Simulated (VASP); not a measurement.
# EuO: energy above the lowest point against volume scale, fitted and tested on a withheld row

System: EuO, 1 Eu and 1 O in the cell, space group Fm-3m. From the study “A VASP study of EuO (PBEsol + U): structure first, properties next”.

Method: PBEsol, DFT+U (Eu f 6 eV), spin-polarised from a ferromagnetic start; plane waves and PAW (Eu, O) (VASP 6.6.1). Settings shared by all rows: PAW datasets (Eu, O), PAW release PBE 64, 8×8×8 k-mesh, ENCUT 520 eV, ISMEAR 0, SIGMA 0.05 eV, starting moments 6.728 -0.104 μB. The run is spin-polarised, with a total moment of 7.00 μB a cell. Spin-orbit coupling is left out, and with elements this heavy it would split and shift bands near the Fermi level. The k-sampling is coarse for a metal, so the Fermi level, moments, pressures and the shape of the cell carry errors. Only a few collinear orders were tried, on the cell as listed. Modes at Γ alone can't show that the crystal is stable at other wave vectors. No search among competing phases was made, and a listed structure need not be the one stable at ambient conditions. All values are for a static lattice at zero temperature.

The table, with one value held back:

| volume scale | energy above the lowest point (meV/atom) |
| --- | --- |
| 0.94 | 21.06 |
| 0.96 | 9.35 |
| 0.98 | 2.46 |
| 1 | 0.00 |
| 1.02 | ? |
| 1.04 | 6.75 |
| 1.06 | 15.05 |

Q: Choose a law, fit it, and give the withheld energy above the lowest point (volume scale = 1.02).

**Law.** Energy against volume follows the Birch–Murnaghan form, which is a polynomial in the Eulerian strain: third order, a cubic in t = (V/1)^(−2/3) − 1. In symbols, E = c0 + c1 t + c2 t² + c3 t³, with energy above the lowest point in meV/atom.

**Fit.** Least squares on 6 rows gives c0 = 0.035593, c1 = 27.8976, c2 = 11141 and c3 = 1411.26.

| volume scale | t | computed | fit | computed − fit |
| --- | --- | --- | --- | --- |
| 0.94 | 0.042113 | 21.06 | 21.074 | -0.014 |
| 0.96 | 0.027588 | 9.35 | 9.314 | 0.036 |
| 0.98 | 0.01356 | 2.46 | 2.466 | -0.006 |
| 1 | 0 | 0.00 | 0.036 | -0.036 |
| 1.04 | -0.025808 | 6.75 | 6.712 | 0.038 |
| 1.06 | -0.038101 | 15.05 | 15.068 | -0.018 |

The slope vanishes at t = -0.001252, so the minimum lies at V = 1 × (1 + t)^(−3/2) = 1.002.

**Prediction.** At volume scale = 1.02, t = -0.013115, so the law predicts 1.583 meV/atom. The computed value is 1.62 meV/atom, 0.037 above the prediction. The row lies between fitted rows, so this is an interpolation. The miss is 1.4 times the rms residual of the fit, 0.027.

Measured cost of this study's runs, whether or not they are used above (VASP, SCF, PBEsol+U, spin-polarised, EuO, 2 atoms, k-mesh 8×8×8, cutoff 520 eV): 6 runs, 25 to 29 s each, on 4 MPI ranks of Intel Xeon Platinum 8259CL at 2.50GHz (Skylake/Cascade Lake), shared host.

[Hosts, paths, dates, database ids (printed as entryN), source tags and the programs' standing remarks are cut or masked in the printed files.]

[A measured line is paired with the nearest computed mode of its activity, which favours agreement.]

[In band tables of VASP the shares of atoms and orbitals are scaled to a sum of 1 inside the atoms' spheres.]
